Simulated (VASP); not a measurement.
# LiNbO3 (Cc) in VASP: a series of runs

LiNbO3 is run at these levels: LDA; tasks: single point.

Program: VASP 6.6.1. These are calculated values, not measurements. Logs are shortened: lines on timing, memory, paths and dates and some standing lists are left out, and cuts for length are marked.

## 1. The cell of the first run

Symmetry: Cc, No. 9, monoclinic system. Conventional cell: a = 8.875 Å, b = 5.124 Å, c = 5.401 Å, α = 90.00°, β = 123.21°, γ = 90.00°. Li (site symmetry 1) has 3 O at 1.84 to 2.01 Å within 2.4 Å. Nb (site symmetry 1) has 6 O at 1.87 to 2.06 Å within 2.5 Å. O (site symmetry 1) has 2 Nb at 1.87 to 2.06 Å and 1 Li at 1.93 Å within 2.5 Å. Within 2.5 Å of O (site symmetry 1) lie 2 Nb at 1.89 to 1.99 Å and 1 Li at 2.01 Å. Within 2.4 Å of O (site symmetry 1) lie 1 Li at 1.84 Å and 2 Nb at 1.95 to 2.04 Å.

## 2. Single point, LDA (atoms displaced along a vibrational mode)

Contents of INCAR:

```
  ALGO = Normal
  EDIFF = 1E-6
  ENCUT = 520
  GGA = CA
  ISIF = 2
  ISMEAR = 0
  LASPH = T
  LCHARG = F
  LREAL = F
  LWAVE = F
  NBANDS = 45
  NELM = 100
  PREC = Accurate
  SIGMA = 0.05
```

Contents of KPOINTS:

```
k-points
0
Gamma
  6 6 6
```

Contents of POSCAR:

```
LiNbO3
1.0
    2.5620337041      1.4791908488      4.5184286557
   -2.5620337041      1.4791908488      4.5184286557
    0.0000000000     -2.9583816974      4.5184286558
Li Nb O
2 2 6
Direct
    0.2467659668      0.2467659668      0.2564680663
    0.7467659668      0.7467659668      0.7564680663
   -0.0020395953      0.0020013975      0.0000381978
    0.5020013975      0.4979604047      0.5000381978
    0.1125995818      0.3617312666      0.7585057673
    0.7457471164      0.1440353740      0.3687992018
    0.3931670588      0.7457471164      0.1196675170
    0.8617312666      0.6125995818      0.2585057673
    0.2457471164      0.8931670588      0.6196675170
    0.6440353740      0.2457471164      0.8687992018
```

Potentials or basis: VASP PAW LDA potentials, release 64 (Li_sv, Nb_sv, O).

Run with:

```bash
cat potpaw_LDA.64/Li_sv/POTCAR potpaw_LDA.64/Nb_sv/POTCAR potpaw_LDA.64/O/POTCAR > POTCAR
mpirun -np 1 vasp_std > vasp.out
```

OUTCAR:

```text
EDIFF = 1E-6
   ENCUT = 520
   GGA = CA
   ISIF = 2
   ISMEAR = 0
   LASPH = T
   LREAL = F
   NELM = 100
   PREC = Accurate

 ion  position               nearest neighbor table
   1  0.247  0.247  0.256-   9 1.84   8 1.93  10 2.01
   2  0.747  0.747  0.756-   7 1.84   5 1.93   6 2.01
   3  0.998  0.002  0.000-   5 1.87  10 1.89   9 1.95   6 1.99   7 2.04   8 2.06
   4  0.502  0.498  0.500-   8 1.87   6 1.89   7 1.95  10 1.99   9 2.04   5 2.06
   5  0.113  0.362  0.759-   3 1.87   2 1.93   4 2.06
   6  0.746  0.144  0.369-   4 1.89   3 1.99   2 2.01
   7  0.393  0.746  0.120-   2 1.84   4 1.95   3 2.04
   8  0.862  0.613  0.259-   4 1.87   1 1.93   3 2.06
   9  0.246  0.893  0.620-   1 1.84   3 1.95   4 2.04
  10  0.644  0.246  0.869-   3 1.89   4 1.99   1 2.01

  LATTYP: Found a trigonal (rhomboedric) cell.
 ALAT       =     5.4007610376
 COS(alpha) =     0.5499199643

  Lattice vectors:

 A1 = (   2.5620337041,   1.4791908488,   4.5184286557)
 A2 = (  -2.5620337041,   1.4791908488,   4.5184286557)
 A3 = (   0.0000000000,  -2.9583816974,   4.5184286558)

Analysis of symmetry for initial positions (statically):
=====================================================================
 Subroutine PRICEL returns:
 Original cell was already a primitive cell.

 Routine SETGRP: Setting up the symmetry group for a
 trigonal (rhombohedral) supercell.

 Subroutine GETGRP returns: Found  2 space group operations
 (whereof  1 operations were pure point group operations)
 out of a pool of 12 trial point group operations.

The static configuration has the point symmetry C_1 .
 The point group associated with its full space group is C_1h.

Analysis of symmetry for dynamics (positions and initial velocities):
=====================================================================
 Subroutine PRICEL returns:
 Original cell was already a primitive cell.

 Routine SETGRP: Setting up the symmetry group for a
 trigonal (rhombohedral) supercell.

 Subroutine GETGRP returns: Found  2 space group operations
 (whereof  1 operations were pure point group operations)
 out of a pool of 12 trial point group operations.

The dynamic configuration has the point symmetry C_1 .
 The point group associated with its full space group is C_1h.

 Subroutine INISYM returns: Found  2 space group operations
 (whereof  1 operations are pure point group operations),
 and found     1 'primitive' translations

----------------------------------------------------------------------------------------

                                     Primitive cell

  volume of cell :     102.7419

  direct lattice vectors                    reciprocal lattice vectors
     2.562033704  1.479190849  4.518428656     0.195157464  0.112674214  0.073771959
    -2.562033704  1.479190849  4.518428656    -0.195157464  0.112674214  0.073771959
     0.000000000 -2.958381697  4.518428656     0.000000000 -0.225348429  0.073771959

  length of vectors
     5.400761038  5.400761038  5.400761038     0.237116461  0.237116461  0.237116461

  position of ions in fractional coordinates (direct lattice)
     0.246765967  0.246765967  0.256468066
     0.746765967  0.746765967  0.756468066
     0.997960405  0.002001398  0.000038198
     0.502001398  0.497960405  0.500038198
     0.112599582  0.361731267  0.758505767
     0.745747116  0.144035374  0.368799202
     0.393167059  0.745747116  0.119667517
     0.861731267  0.612599582  0.258505767
     0.245747116  0.893167059  0.619667517
     0.644035374  0.245747116  0.868799202

  ion indices of the primitive-cell ions
   primitive index   ion index
                 1           1
                 2           2
                 3           3
                 4           4
                 5           5
                 6           6
                 7           7
                 8           8
                 9           9
                10          10

----------------------------------------------------------------------------------------

 KPOINTS: k-points

Automatic generation of k-mesh.
 Grid dimensions read from file:
 generate k-points for:    6    6    6

 Generating k-lattice:

  Cartesian coordinates                     Fractional coordinates (reciprocal lattice)
     0.032526244  0.018779036  0.012295326     0.166666667 -0.000000000  0.000000000
    -0.032526244  0.018779036  0.012295326    -0.000000000  0.166666667  0.000000000
     0.000000000 -0.037558071  0.012295326     0.000000000  0.000000000  0.166666667

  Length of vectors
     0.039519410  0.039519410  0.039519410

  Shift w.r.t. Gamma in fractional coordinates (k-lattice)
     0.000000000  0.000000000  0.000000000

 Subroutine IBZKPT returns following result:
 ===========================================

 Found     68 irreducible k-points:

 Following reciprocal coordinates:
            Coordinates               Weight
  0.000000  0.000000  0.000000      1.000000
  0.166667 -0.000000  0.000000      4.000000
  0.000000  0.000000  0.166667      2.000000
  0.333333 -0.000000  0.000000      4.000000
 -0.000000 -0.000000  0.333333      2.000000
  0.500000  0.000000  0.000000      2.000000
[... 16 lines left out ...]
  0.500000  0.333333 -0.000000      4.000000
  0.500000  0.000000 -0.333333      4.000000
 [... further k-points ...]
   k-points           NKPTS =     68   k-points in BZ     NKDIM =     68   number of bands    NBANDS=     45
   number of dos      NEDOS =    301   number of ions     NIONS =     10
   total plane-waves  NPLWV =  64000
   dimension x,y,z NGX =    40 NGY =   40 NGZ =   40
   dimension x,y,z NGXF=    80 NGYF=   80 NGZF=   80
   ions per type =               2   2   6
   NGX,Y,Z   is equivalent  to a cutoff of  12.31, 12.31, 12.31 a.u.
   NGXF,Y,Z  is equivalent  to a cutoff of  24.63, 24.63, 24.63 a.u.
 SYSTEM =  unknown system
   PREC   = accura    normal or accurate (medium, high low for compatibility)
   ISTART =      0    job   : 0-new  1-cont  2-samecut
   ICHARG =      2    charge: 1-file 2-atom 10-const
   ISPIN  =      1    spin polarized calculation?
   LNONCOLLINEAR =      F non collinear calculations
   LSORBIT =      F    spin-orbit coupling
   LASPH  =      T    aspherical Exc in radial PAW
   ENCUT  =  520.0 eV  38.22 Ry    6.18 a.u.  10.04 10.04 10.04*2*pi/ulx,y,z
   NELM   =    100;   NELMIN=  2; NELMDL= -5     # of ELM steps
   EDIFF  = 0.1E-05   stopping-criterion for ELM
   LREAL  =      F    real-space projection
   EDIFFG = 0.1E-04   stopping-criterion for IOM
   NSW    =      0    number of steps for IOM
   IBRION =     -1    ionic relax: 0-MD 1-quasi-New 2-CG
   NFREE  =      0    steps in history (QN), initial steepest desc. (CG)
   ISIF   =      2    stress and relaxation
   ISYM   =      2    0-nonsym 1-usesym 2-fastsym
   POTIM  = 0.5000    time-step for ionic-motion
   TEBEG  =    0.0;   TEEND  =   0.0 temperature during run
   PSTRESS=    0.0 pullay stress
   NELECT =      68.0000    total number of electrons
   NUPDOWN=      -1.0000    fix difference up-down
   EMIN   =  10.00;   EMAX   =-10.00  energy-range for DOS
   EFERMI =   0.00;   METHOD = LEGACY
   ISMEAR =     0;   SIGMA  =   0.05  broadening in eV -4-tet -1-fermi 0-gaus
   EFERMI_NEDOS =   21; number of points for ismear=-14 and -15
   IALGO  =     38    algorithm
   IMIX   =      4    mixing-type and parameters
     AMIX     =   0.40;   BMIX     =  1.00
     AMIX_MAG =   1.60;   BMIX_MAG =  1.00
  volume/ion in A,a.u.               =      10.27        69.33
  Fermi-wavevector in a.u.,A,eV,Ry     =   1.426687  2.696047 27.693767  2.035434
  Thomas-Fermi vector in A             =   2.546937
   LORBIT       =      0    0 simple, 1 ext, 2 COOP (PROOUT), +10 PAW based schemes
   GGA     = CA    functional components
   LHFCALC =     F    Hartree Fock is set to
   AEXX    =    0.0000 exact exchange contribution
   IVDW    =     0    specifies the selected vdW correction
   LEPSILON=     F    determine dielectric tensor
   LRPA    =     F    only Hartree local field effects (RPA)
 non-spin polarized calculation
 Gauss-broadening in eV      SIGMA  =   0.05
  energy-cutoff  :      520.00
  volume of cell :      102.74
 maximum number of plane-waves:      2804
   NGX = 21   NGY = 21   NGZ = 21

 number of electron      68.0000007 magnetization

 Free energy of the ion-electron system (eV)
  ---------------------------------------------------
  ext. energy  EPLUGINS =         0.00000000
  ---------------------------------------------------
  free energy    TOTEN  =       -86.94119102 eV

  energy without entropy =      -86.94119102  energy(sigma->0) =      -86.94119102

 E-fermi :   4.1226     XC(G=0): -11.4960

 val. band max:        3.8066222159   @ k =   0.1667  -0.0000  -0.1667
 cond. band min:       6.4590836073   @ k =   0.5000   0.5000   0.0000
 fundamental gap:      2.6524613914
 Fermi energy:         4.1226120701

 k-point     1 :       0.0000    0.0000    0.0000
  band No.  band energies     occupation
      1     -50.1192      2.00000
      2     -50.0997      2.00000
      3     -37.7697      2.00000
      4     -37.7668      2.00000
      5     -26.6568      2.00000
      6     -26.6200      2.00000
[... 37 lines left out ...]
     44      14.7036      0.00000
     45      14.8735      0.00000

 k-point     2 :       0.1667   -0.0000    0.0000
  band No.  band energies     occupation
      1     -50.1179      2.00000
      2     -50.1010      2.00000
      3     -37.7695      2.00000
      4     -37.7670      2.00000
      5     -26.6445      2.00000
      6     -26.6086      2.00000
[... 1048 lines left out ...]
 k-point    24 :       0.5000    0.0000   -0.3333
  band No.  band energies     occupation
      1     -50.1122      2.00000
      2     -50.1066      2.00000
      3     -37.7688      2.00000
      4     -37.7678      2.00000
      5     -26.6570      2.00000
      6     -26.6201      2.00000
[... 37 lines left out ...]
     44      13.7756      0.00000
     45      14.1296      0.00000

 [... further k-points ...]

------------------------ aborting loop because EDIFF is reached ----------------------------------------

  FORCE on cell =-STRESS in cart. coord.  units (eV):
  Direction    XX          YY          ZZ          XY          YZ          ZX
  --------------------------------------------------------------------------------------
  -------------------------------------------------------------------------------------
  Total        1.6470001      1.6662104      1.8906270      0.0000000      0.7666279      0.0000000
  in kB       25.6836348     25.9832029     29.4827984      0.0000000     11.9549420      0.0000000
  external PRESSURE =      27.0498787 kB  Pullay stress =       0.0000000 kB

 VOLUME and BASIS-vectors are now :
 -----------------------------------------------------------------------------
  energy-cutoff  :      520.00
  volume of cell :      102.74
      direct lattice vectors                 reciprocal lattice vectors
     2.562033704  1.479190849  4.518428656     0.195157464  0.112674214  0.073771959
    -2.562033704  1.479190849  4.518428656    -0.195157464  0.112674214  0.073771959
     0.000000000 -2.958381697  4.518428656     0.000000000 -0.225348429  0.073771959

 POSITION                                       TOTAL-FORCE (eV/Angst)
 -----------------------------------------------------------------------------------
      0.00000     -0.02870      3.38882        -0.034888      0.233800     -0.003049
      0.00000     -0.02870     10.16646         0.034888      0.233800     -0.003049
      2.55168      1.47902      4.51843         1.111959     -0.159261     -0.025375
      0.01035     -0.00017      6.77764        -1.111959     -0.159261     -0.025375
     -0.63828     -1.54232      5.57048        -0.205634      1.178153      1.401668
      1.54161      0.22511      5.68681         1.097528     -0.647053     -0.778398
     -0.90332      1.33065      5.68681        -0.960582     -0.605638     -0.594846
      0.63828      1.41606      7.82970         0.205634      1.178153      1.401668
     -1.65871     -0.14854      7.94603         0.960582     -0.605638     -0.594846
      1.02043     -1.25408      7.94603        -1.097528     -0.647053     -0.778398
 -----------------------------------------------------------------------------------
    total drift:                               -0.000000     -0.000306     -0.001591

  FREE ENERGIE OF THE ION-ELECTRON SYSTEM (eV)
  ---------------------------------------------------
  free  energy   TOTEN  =       -86.9411910220 eV

  energy  without entropy=      -86.9411910220  energy(sigma->0) =      -86.94119102
```

Run time: 8.7 min. Hardware: 1 thread of Intel Xeon Platinum 8259CL at 2.50GHz (Skylake/Cascade Lake), shared host; peak memory 0.36 GiB.

What came out:

| Property | Result |
| --- | --- |
| Free energy | -86.9412 eV |
| Largest force | 1.843 eV/Å |
| Band gap on the k mesh | 2.65 eV (least direct gap 2.76 eV) |

Forces on the atoms (eV/Å):
```
Li  -0.035  0.234 -0.003
Li   0.035  0.234 -0.003
Nb   1.112 -0.159 -0.025
Nb  -1.112 -0.159 -0.025
O   -0.206  1.178  1.402
O    1.098 -0.647 -0.778
O   -0.961 -0.606 -0.595
O    0.206  1.178  1.402
O    0.961 -0.606 -0.595
O   -1.098 -0.647 -0.778
```

Caveat: the cell differs from its parent crystal (atoms displaced along a vibrational mode); the cutoff is under 1.25 times the usual one of these potentials, so pressure, stress and relaxed cells hold a basis-set (Pulay) error; forces of over 1 eV/Å act on the atoms, so gaps and moduli don't describe the material at rest.

(Part 1 of 2 ends here.)
